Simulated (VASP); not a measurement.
# Which magnetic order does CrSiTe3 take?, part 2 of 3

Aim: compare collinear orders of CrSiTe3. The start is a computed cell from the Materials Project.

VASP 6.6.1, plane waves and PAW; the level of theory is named at each step.

Still holding for the runs below: The magnetic state follows from one typed start and may not be the lowest.

So far: Set-up; Magnetic order, 10 atoms, start order ferro.

## (2) Magnetic order, 10 atoms, start order ferro (continued)

Level of this step: PBE, DFT+U (Cr d 3.5 eV), spin-polarised, from parallel moments; plane waves and PAW (Cr_pv, Si, Te) (VASP).

Valence density in the ac plane of the conventional cell at fractional y = 0.000, with atoms of Cr and Si and Te within 0.2 Å of it. It is the smooth field of the valence electrons, not physical close to the nuclei.

Values in units of 1e0 e/Å³, 13 rows by 16 columns, each cell a mean:
```
0.3 0.4 0.4 0.4 0.3 0.2 0.2 0.4 0.2 0.1 0.0 0.0 0.1 0.2 0.3 0.3
0.1 0.1 0.2 0.2 0.3 0.2 0.3 0.3 0.2 0.1 0.0 0.0 0.0 0.1 0.1 0.1
0.0 0.0 0.0 0.0 0.0 0.0 0.0 0.0 0.1 0.2 0.3 0.3 0.2 0.1 0.1 0.0
0.6 0.3 0.1 0.1 0.1 0.0 0.1 0.1 0.3 0.4 0.2 0.2 0.4 0.4 0.3 0.5
6.0 2.3 0.4 0.3 0.3 0.2 0.2 0.2 0.1 0.1 0.1 0.1 0.1 0.2 1.1 4.8
0.1 0.1 0.3 0.5 0.3 0.2 0.4 0.4 0.2 0.1 0.0 0.0 0.1 0.1 0.1 0.1
0.0 0.0 0.0 0.1 0.1 0.1 0.1 0.0 0.1 0.1 0.1 0.1 0.1 0.0 0.0 0.0
0.1 0.1 0.1 0.1 0.0 0.0 0.0 0.1 0.3 0.4 0.2 0.2 0.5 0.4 0.2 0.1
6.3 2.4 0.3 0.1 0.1 0.1 0.1 0.1 0.1 0.2 0.2 0.2 0.2 0.2 1.2 5.0
0.3 0.2 0.3 0.5 0.3 0.1 0.4 0.4 0.2 0.1 0.0 0.0 0.1 0.1 0.1 0.2
0.0 0.0 0.1 0.2 0.2 0.2 0.2 0.1 0.1 0.0 0.0 0.0 0.0 0.0 0.0 0.0
0.1 0.1 0.1 0.1 0.0 0.0 0.1 0.1 0.3 0.3 0.2 0.3 0.3 0.2 0.2 0.2
0.3 0.3 0.2 0.1 0.1 0.0 0.1 0.1 0.3 0.3 0.2 0.3 0.3 0.3 0.4 0.3
```
Columns run along a (6.8 Å), rows up along c (21.8 Å), edges of the conventional cell, whose origin can differ from the input's. Atoms in or near the plane, at fractional coordinates: Cr at (0.00, 0.33), Cr at (0.00, 0.67), Si at (0.00, 0.95), Si at (0.00, 0.05), Te at (0.31, 0.25), Te at (0.34, 0.59), Te at (0.36, 0.92), Te at (0.64, 0.08), Te at (0.66, 0.41), Te at (0.69, 0.75).

The largest moment at the end is 3.48 μB, and the moments of the cell sum to 6.00 μB.

## (3) Magnetic order, 10 atoms, start order antiferro

This step: PBE, DFT+U (Cr d 3.5 eV), spin-polarised, from moments of both signs; plane waves and PAW (Cr_pv, Si, Te) (VASP 6.6.1).

The input, INCAR:

```
SYSTEM = CrSiTe3
PREC = Normal
ENCUT = 350
EDIFF = 1E-06
NELM = 150
ISMEAR = -1
SIGMA = 0.05
LREAL = .FALSE.
ALGO = Normal
GGA = PE
NBANDS = 44
ISPIN = 2
MAGMOM = 3 -3 0 0 0 0 0 0 0 0
LDAU = .TRUE.
LDAUTYPE = 2
LDAUL = 2 -1 -1
LDAUU = 3.5 0 0
LDAUJ = 0 0 0
LDAUPRINT = 1
LASPH = .TRUE.
LMAXMIX = 4
LORBIT = 11
LWAVE = .FALSE.
LCHARG = .TRUE.
KPAR = 4
AMIX = 0.2
BMIX = 1E-04
AMIX_MAG = 0.8
BMIX_MAG = 1E-04
```

The input, POSCAR:

```
CrSiTe3
1.0
    3.4152614328      1.9718021076      7.2576780084
   -3.4152614328      1.9718021076      7.2576780084
    0.0000000000     -3.9436042152      7.2576780084
Cr Si Te
2 2 6
Direct
    0.6661873000      0.6661873000      0.6661873000
    0.3338127000      0.3338127000      0.3338127000
    0.0522024200      0.0522024200      0.0522024200
    0.9477975800      0.9477975800      0.9477975800
    0.7211835100      0.0776504400      0.4397477900
    0.4397477900      0.7211835100      0.0776504400
    0.0776504400      0.4397477900      0.7211835100
    0.9223495600      0.5602522100      0.2788164900
    0.5602522100      0.2788164900      0.9223495600
    0.2788164900      0.9223495600      0.5602522100
```

The input, KPOINTS:

```
Automatic mesh
0
Gamma
6 6 6
0 0 0
```

PAW data sets: Cr_pv, Si and Te (PBE family, release 64).

Command:

```console
$ mpirun -np 4 vasp_std
```

Log:

```text
[... set-up lines as in an earlier step ...]
 entering main loop
       N       E                     dE             d eps       ncg     rms          rms(c)
DAV:   1     0.363784473777E+03    0.36378E+03   -0.24805E+04  8304   0.973E+02
DAV:   2    -0.141507464062E+02   -0.37794E+03   -0.36409E+03  8280   0.246E+02
DAV:   3    -0.454052706910E+02   -0.31255E+02   -0.30748E+02  8888   0.681E+01
DAV:   4    -0.464055677976E+02   -0.10003E+01   -0.99428E+00  9536   0.124E+01
DAV:   5    -0.464357818775E+02   -0.30214E-01   -0.30187E-01  9920   0.214E+00    0.211E+01
DAV:   6    -0.467360314200E+02   -0.30025E+00   -0.31402E+01 10092   0.312E+01    0.189E+01
DAV:   7    -0.460497963447E+02    0.68624E+00   -0.80263E+00  9548   0.201E+01    0.106E+01
DAV:   8    -0.463093750761E+02   -0.25958E+00   -0.11063E+00  8808   0.596E+00    0.714E+00
DAV:   9    -0.463009815210E+02    0.83936E-02   -0.40797E-01  9120   0.329E+00    0.401E+00
DAV:  10    -0.463709709601E+02   -0.69989E-01   -0.17601E-01  9256   0.368E+00    0.162E+00
DAV:  11    -0.463770091630E+02   -0.60382E-02   -0.23697E-02  9004   0.809E-01    0.898E-01
DAV:  12    -0.463764162879E+02    0.59288E-03   -0.66720E-03  9624   0.602E-01    0.570E-01
DAV:  13    -0.463768852306E+02   -0.46894E-03   -0.27465E-03  9556   0.266E-01    0.278E-01
DAV:  14    -0.463768681067E+02    0.17124E-04   -0.32794E-04  8392   0.981E-02    0.939E-02
DAV:  15    -0.463768558972E+02    0.12210E-04   -0.11101E-04  9248   0.690E-02    0.572E-02
DAV:  16    -0.463768598777E+02   -0.39805E-05   -0.17473E-05  9368   0.261E-02    0.250E-02
DAV:  17    -0.463768583302E+02    0.15475E-05   -0.88007E-06  9000   0.201E-02    0.216E-02
DAV:  18    -0.463768574644E+02    0.86580E-06   -0.25985E-06  7240   0.135E-02
   1 F= -.46376857E+02 E0= -.46376817E+02  d E =-.806157E-04  mag=     0.0000
```

Run time: 2.1 min. Hardware: 4 MPI ranks of Intel Xeon Platinum 8488C (Sapphire Rapids), shared host; peak memory 2.3 GiB; 8.5 min of CPU time.

From OUTCAR (step 3):

```text
The static configuration has the point symmetry S_6 .

 Found     40 irreducible k-points:

   NELECT =      68.0000    total number of electrons

atom =   1  type =  1  l = 2

 onsite density matrix

spin component  1

  0.7781  0.1784 -0.0000  0.0022 -0.0000
  0.1784  0.6290  0.0000  0.0000  0.0022
 -0.0000  0.0000  0.9067 -0.0000  0.0000
  0.0022  0.0000 -0.0000  0.6290 -0.1784
 -0.0000  0.0022  0.0000 -0.1784  0.7781

spin component  2

  0.0521 -0.0594  0.0000 -0.0004  0.0000
 -0.0594  0.1079 -0.0000  0.0000 -0.0004
  0.0000 -0.0000  0.0205  0.0000  0.0000
 -0.0004  0.0000  0.0000  0.1079  0.0594
  0.0000 -0.0004  0.0000  0.0594  0.0521

 occupancies and eigenvectors

  o =  0.0144  v =  0.0000  0.0000  0.0000  0.0000  0.0000 -0.0065 -0.0002 -0.0000 -0.5362  0.8440      0.0000  0.0000  0.0000  0.0000  0.0000  0.0000  0.0000  0.0000  0.0000  0.0000
  o =  0.0144  v =  0.0000  0.0000  0.0000  0.0000  0.0000 -0.8440 -0.5362  0.0000  0.0002 -0.0065      0.0000  0.0000  0.0000  0.0000  0.0000  0.0000  0.0000  0.0000  0.0000  0.0000
  o =  0.0205  v =  0.0000  0.0000  0.0000  0.0000  0.0000  0.0000 -0.0000 -1.0000  0.0000 -0.0000      0.0000  0.0000  0.0000  0.0000  0.0000  0.0000  0.0000  0.0000  0.0000  0.0000
  o =  0.1456  v =  0.0000  0.0000  0.0000  0.0000  0.0000  0.0039 -0.0000 -0.0000 -0.8441 -0.5362      0.0000  0.0000  0.0000  0.0000  0.0000  0.0000  0.0000  0.0000  0.0000  0.0000
  o =  0.1456  v =  0.0000  0.0000  0.0000  0.0000  0.0000 -0.5362  0.8441 -0.0000 -0.0000 -0.0039      0.0000  0.0000  0.0000  0.0000  0.0000  0.0000  0.0000  0.0000  0.0000  0.0000
  o =  0.5102  v = -0.0068  0.0000 -0.0000  0.8324  0.5542  0.0000  0.0000  0.0000  0.0000  0.0000      0.0000  0.0000  0.0000  0.0000  0.0000  0.0000  0.0000  0.0000  0.0000  0.0000
  o =  0.5102  v = -0.5542  0.8324  0.0000 -0.0000 -0.0068  0.0000  0.0000  0.0000  0.0000  0.0000      0.0000  0.0000  0.0000  0.0000  0.0000  0.0000  0.0000  0.0000  0.0000  0.0000
  o =  0.8969  v = -0.0102  0.0000 -0.0000 -0.5542  0.8323  0.0000  0.0000  0.0000  0.0000  0.0000      0.0000  0.0000  0.0000  0.0000  0.0000  0.0000  0.0000  0.0000  0.0000  0.0000
  o =  0.8969  v =  0.8323  0.5542 -0.0000  0.0000  0.0102  0.0000  0.0000  0.0000  0.0000  0.0000      0.0000  0.0000  0.0000  0.0000  0.0000  0.0000  0.0000  0.0000  0.0000  0.0000
  o =  0.9067  v = -0.0000  0.0000  1.0000 -0.0000  0.0000  0.0000  0.0000  0.0000  0.0000  0.0000      0.0000  0.0000  0.0000  0.0000  0.0000  0.0000  0.0000  0.0000  0.0000  0.0000

atom =   2  type =  1  l = 2

 onsite density matrix

spin component  1

spin component  2

 occupancies and eigenvectors

  o =  0.0144  v = -0.0065 -0.0002 -0.0000 -0.5362  0.8440  0.0000  0.0000  0.0000  0.0000  0.0000      0.0000  0.0000  0.0000  0.0000  0.0000  0.0000  0.0000  0.0000  0.0000  0.0000
  o =  0.0144  v =  0.8440  0.5362 -0.0000 -0.0002  0.0065  0.0000  0.0000  0.0000  0.0000  0.0000      0.0000  0.0000  0.0000  0.0000  0.0000  0.0000  0.0000  0.0000  0.0000  0.0000
  o =  0.0205  v =  0.0000  0.0000  1.0000 -0.0000  0.0000  0.0000  0.0000  0.0000  0.0000  0.0000      0.0000  0.0000  0.0000  0.0000  0.0000  0.0000  0.0000  0.0000  0.0000  0.0000
  o =  0.1456  v =  0.0039 -0.0000 -0.0000 -0.8441 -0.5362  0.0000  0.0000  0.0000  0.0000  0.0000      0.0000  0.0000  0.0000  0.0000  0.0000  0.0000  0.0000  0.0000  0.0000  0.0000
  o =  0.1456  v = -0.5362  0.8441 -0.0000 -0.0000 -0.0039  0.0000  0.0000  0.0000  0.0000  0.0000      0.0000  0.0000  0.0000  0.0000  0.0000  0.0000  0.0000  0.0000  0.0000  0.0000
  o =  0.5102  v =  0.0000  0.0000  0.0000  0.0000  0.0000 -0.0068  0.0000 -0.0000  0.8324  0.5542      0.0000  0.0000  0.0000  0.0000  0.0000  0.0000  0.0000  0.0000  0.0000  0.0000
  o =  0.5102  v =  0.0000  0.0000  0.0000  0.0000  0.0000 -0.5542  0.8324  0.0000 -0.0000 -0.0068      0.0000  0.0000  0.0000  0.0000  0.0000  0.0000  0.0000  0.0000  0.0000  0.0000
  o =  0.8969  v =  0.0000  0.0000  0.0000  0.0000  0.0000 -0.0102  0.0000 -0.0000 -0.5542  0.8323      0.0000  0.0000  0.0000  0.0000  0.0000  0.0000  0.0000  0.0000  0.0000  0.0000
  o =  0.8969  v =  0.0000  0.0000  0.0000  0.0000  0.0000  0.8323  0.5542 -0.0000  0.0000  0.0102      0.0000  0.0000  0.0000  0.0000  0.0000  0.0000  0.0000  0.0000  0.0000  0.0000
  o =  0.9067  v =  0.0000  0.0000  0.0000  0.0000  0.0000 -0.0000  0.0000  1.0000 -0.0000  0.0000      0.0000  0.0000  0.0000  0.0000  0.0000  0.0000  0.0000  0.0000  0.0000  0.0000

 E-fermi :   5.3485

 spin component 1
 k-point     1 :       0.0000    0.0000    0.0000
  band No.  band energies     occupation
    ...
     30       3.9658      1.00000
     31       3.9658      1.00000
     32       4.6047      1.00000
     33       4.9994      0.99907
     34       4.9994      0.99907
     35       6.2572      0.00000
     36       6.2572      0.00000
     37       7.3234      0.00000
     38       7.4754      0.00000
     39       7.9889      0.00000
    ...

 k-point     2 :       0.1667    0.0000    0.0000
  band No.  band energies     occupation
    ...
     30       3.7906      1.00000
     31       3.9744      1.00000
     32       4.3454      1.00000
     33       4.6105      1.00000
     34       4.7730      0.99999
     35       6.0562      0.00000
     36       6.2660      0.00000
     37       7.5361      0.00000
     38       7.7026      0.00000
     39       7.9871      0.00000
    ...

 k-point     3 :       0.3333   -0.0000    0.0000
  band No.  band energies     occupation
    ...
     30       3.6154      1.00000
     31       3.7736      1.00000
     32       4.1281      1.00000
     33       4.2882      1.00000
     34       4.5796      1.00000
     35       5.9937      0.00000
     36       6.1150      0.00000
     37       7.1211      0.00000
     38       7.6448      0.00000
     39       7.8781      0.00000
    ...

 k-point     4 :       0.5000    0.0000    0.0000
  band No.  band energies     occupation
    ...
     30       3.6098      1.00000
     31       3.6904      1.00000
     32       4.0035      1.00000
     33       4.1612      1.00000
     34       4.5239      1.00000
     35       5.8183      0.00008
     36       6.1950      0.00000
     37       6.8862      0.00000
     38       7.2850      0.00000
     39       7.8353      0.00000
    ...

  Total        2.6515881      2.6515881      4.4195563      0.0000002      0.0000000      0.0000000
  in kB       14.4870650     14.4870650     24.1464353      0.0000010      0.0000000      0.0000000
  external PRESSURE =      17.7068551 kB  Pullay stress =       0.0000000 kB

 POSITION                                       TOTAL-FORCE (eV/Angst)
 -----------------------------------------------------------------------------------
      0.00000      0.00000     14.50492         0.000000     -0.000000     -0.006056
      0.00000      0.00000      7.26812         0.000000     -0.000000      0.006056
      0.00000      0.00000      1.13661         0.000000     -0.000000     -0.008434
      0.00000      0.00000     20.63643         0.000000     -0.000000      0.008434
      2.19783     -0.15905      8.98923        -0.008796      0.002749      0.362414
     -0.96118      1.98290      8.98923         0.002017     -0.008992      0.362414
     -1.23666     -1.82386      8.98923         0.006778      0.006243      0.362414
      1.23666      1.82386     12.78381        -0.006778     -0.006243     -0.362414
      0.96118     -1.98290     12.78381        -0.002017      0.008992     -0.362414
     -2.19783      0.15905     12.78381         0.008796     -0.002749     -0.362414
 -----------------------------------------------------------------------------------
    total drift:                               -0.000000     -0.000000      0.000000

  FREE ENERGIE OF THE ION-ELECTRON SYSTEM (eV)
  ---------------------------------------------------
  free  energy   TOTEN  =       -46.3768574644 eV

  energy  without entropy=      -46.3767768487  energy(sigma->0) =      -46.37681716

 total charge
# of ion       s       p       d       tot
------------------------------------------
    1        0.253   6.212   4.040  10.506
    2        0.253   6.212   4.040  10.506
    3        0.773   0.861   0.000   1.633
    4        0.773   0.861   0.000   1.633
    5        1.381   2.001   0.035   3.417
    6        1.381   2.001   0.035   3.417
    7        1.381   2.001   0.035   3.417
    8        1.381   2.001   0.035   3.417
    9        1.381   2.001   0.035   3.417
   10        1.381   2.001   0.035   3.417
--------------------------------------------------
tot         10.336  26.150   8.291  44.777

 magnetization (x)
# of ion       s       p       d       tot
------------------------------------------
    1        0.036   0.035   3.370   3.441
    2       -0.036  -0.035  -3.370  -3.441
    3       -0.000   0.000   0.000   0.000
    4        0.000  -0.000   0.000  -0.000
    5        0.000  -0.001  -0.000  -0.001
    6        0.000  -0.001  -0.000  -0.001
    7        0.000  -0.001  -0.000  -0.001
    8       -0.000   0.001   0.000   0.001
    9       -0.000   0.001   0.000   0.001
   10       -0.000   0.001   0.000   0.001
--------------------------------------------------
tot          0.000  -0.000   0.000  -0.000

[... 8 parts as in an earlier step ...]

[... 4 further parts left out ...]
```

This step gave:

* free energy (TOTEN): -46.38 eV
* Fermi energy: 5.348 eV
* gap on the k-mesh: 0.7360 eV
* least direct gap on the k-mesh: 1.142 eV

Spin moment in the PAW sphere by atom:

```
atom  spin moment in the PAW sphere (μB)
 Cr1                                3.44
 Cr2                               -3.44
 Si3                                0.00
 Si4                                0.00
 Te5                                0.00
 Te6                                0.00
 Te7                                0.00
 Te8                                0.00
 Te9                                0.00
Te10                                0.00
```

Force by atom:

```
atom  x (eV/Å)  y (eV/Å)  z (eV/Å)   size
 Cr1     0.000     0.000    -0.006  0.006
 Cr2     0.000     0.000     0.006  0.006
 Si3     0.000     0.000    -0.008  0.008
 Si4     0.000     0.000     0.008  0.008
 Te5    -0.009     0.003     0.362  0.363
 Te6     0.002    -0.009     0.362  0.363
 Te7     0.007     0.006     0.362  0.363
 Te8    -0.007    -0.006    -0.362  0.363
 Te9    -0.002     0.009    -0.362  0.363
Te10     0.009    -0.003    -0.362  0.363
```

Spin density in the ac plane of the conventional cell at fractional y = 0.000, with atoms of Cr and Si and Te within 0.2 Å of it.

Values in e/Å³, 13 rows by 16 columns, each cell a mean:
```
 0.0  0.0  0.0  0.0  0.0  0.0  0.0  0.0  0.0  0.0  0.0  0.0  0.0  0.0  0.0  0.0
 0.0  0.0  0.0  0.0  0.0  0.0  0.0  0.0  0.0  0.0  0.0  0.0  0.0  0.0  0.0  0.0
 0.0  0.0  0.0  0.0  0.0  0.0  0.0  0.0  0.0  0.0  0.0  0.0  0.0  0.0  0.0  0.0
-0.2 -0.1  0.0  0.0  0.0  0.0  0.0  0.0  0.0  0.0  0.0  0.0  0.0  0.0  0.0 -0.2
-2.0 -0.7 -0.1  0.0  0.0  0.0  0.0  0.0  0.0  0.0  0.0  0.0  0.0 -0.1 -0.4 -1.5
 0.0  0.0  0.0  0.0  0.0  0.0  0.0  0.0  0.0  0.0  0.0  0.0  0.0  0.0  0.0  0.0
 0.0  0.0  0.0  0.0  0.0  0.0  0.0  0.0  0.0  0.0  0.0  0.0  0.0  0.0  0.0  0.0
 0.0  0.0  0.0  0.0  0.0  0.0  0.0  0.0  0.0  0.0  0.0  0.0  0.0  0.0  0.0  0.0
 2.1  0.7  0.1  0.0  0.0  0.0  0.0  0.0  0.0  0.0  0.0  0.0  0.0  0.1  0.4  1.6
 0.1  0.0  0.0  0.0  0.0  0.0  0.0  0.0  0.0  0.0  0.0  0.0  0.0  0.0  0.0  0.1
 0.0  0.0  0.0  0.0  0.0  0.0  0.0  0.0  0.0  0.0  0.0  0.0  0.0  0.0  0.0  0.0
 0.0  0.0  0.0  0.0  0.0  0.0  0.0  0.0  0.0  0.0  0.0  0.0  0.0  0.0  0.0  0.0
 0.0  0.0  0.0  0.0  0.0  0.0  0.0  0.0  0.0  0.0  0.0  0.0  0.0  0.0  0.0  0.0
```
Columns run along a (6.8 Å), rows up along c (21.8 Å), edges of the conventional cell, whose origin can differ from the input's. Atoms in or near the plane, at fractional coordinates: Cr at (0.00, 0.33), Cr at (0.00, 0.67), Si at (0.00, 0.95), Si at (0.00, 0.05), Te at (0.31, 0.25), Te at (0.34, 0.59), Te at (0.36, 0.92), Te at (0.64, 0.08), Te at (0.66, 0.41), Te at (0.69, 0.75).

Valence density in the ac plane of the conventional cell at fractional y = 0.000, with atoms of Cr and Si and Te within 0.2 Å of it. It is the smooth field of the valence electrons, not physical close to the nuclei.

Ten steps, logarithmic in the rise over the least value, from '0' (0.01 × 1e0 e/Å³) to '9' (7.37 × 1e0 e/Å³), each cell a mean:
```
4433233332110011234
1344430034210012332
2223343343210001122
0000112221000000000
0000000000122321100
0111100012343244311
2221100012342244322
9852111111222333379
9743333322110011368
2234420343210011122
0123443442100000100
0001122210000000000
0000000000123321100
0111100012343244311
3221100012342244322
9852111111222333379
9743333322110011368
2234420343210011122
0123433432100001110
0001122210000000000
0000000001223221000
2221100023432343322
0332100123431344442
4432111112233222334
```
Columns run along a (6.8 Å), rows up along c (21.8 Å), edges of the conventional cell, whose origin can differ from the input's. Atoms in or near the plane, at fractional coordinates: Cr at (0.00, 0.33), Cr at (0.00, 0.67), Si at (0.00, 0.95), Si at (0.00, 0.05), Te at (0.31, 0.25), Te at (0.34, 0.59), Te at (0.36, 0.92), Te at (0.64, 0.08), Te at (0.66, 0.41), Te at (0.69, 0.75).

The largest moment at the end is 3.44 μB, and the moments of the cell sum to 0.00 μB.

[end of part 2 of 3]

[Lines on the potential files, build, host, timing and source positions are cut from VASP's logs without a mark.]

[Logs are printed without paths, hosts, clocks, repeated set-up lines and the standing remarks that a program may print on its own settings, such as how far it seeks lower states.]

[Hosts, paths, dates, database ids (printed as entryN), source tags and the programs' standing remarks are cut or masked in the printed files.]

[Runs that stopped without an error message from VASP are left out.]

[In band tables of VASP the shares of atoms and orbitals are scaled to a sum of 1 inside the atoms' spheres.]
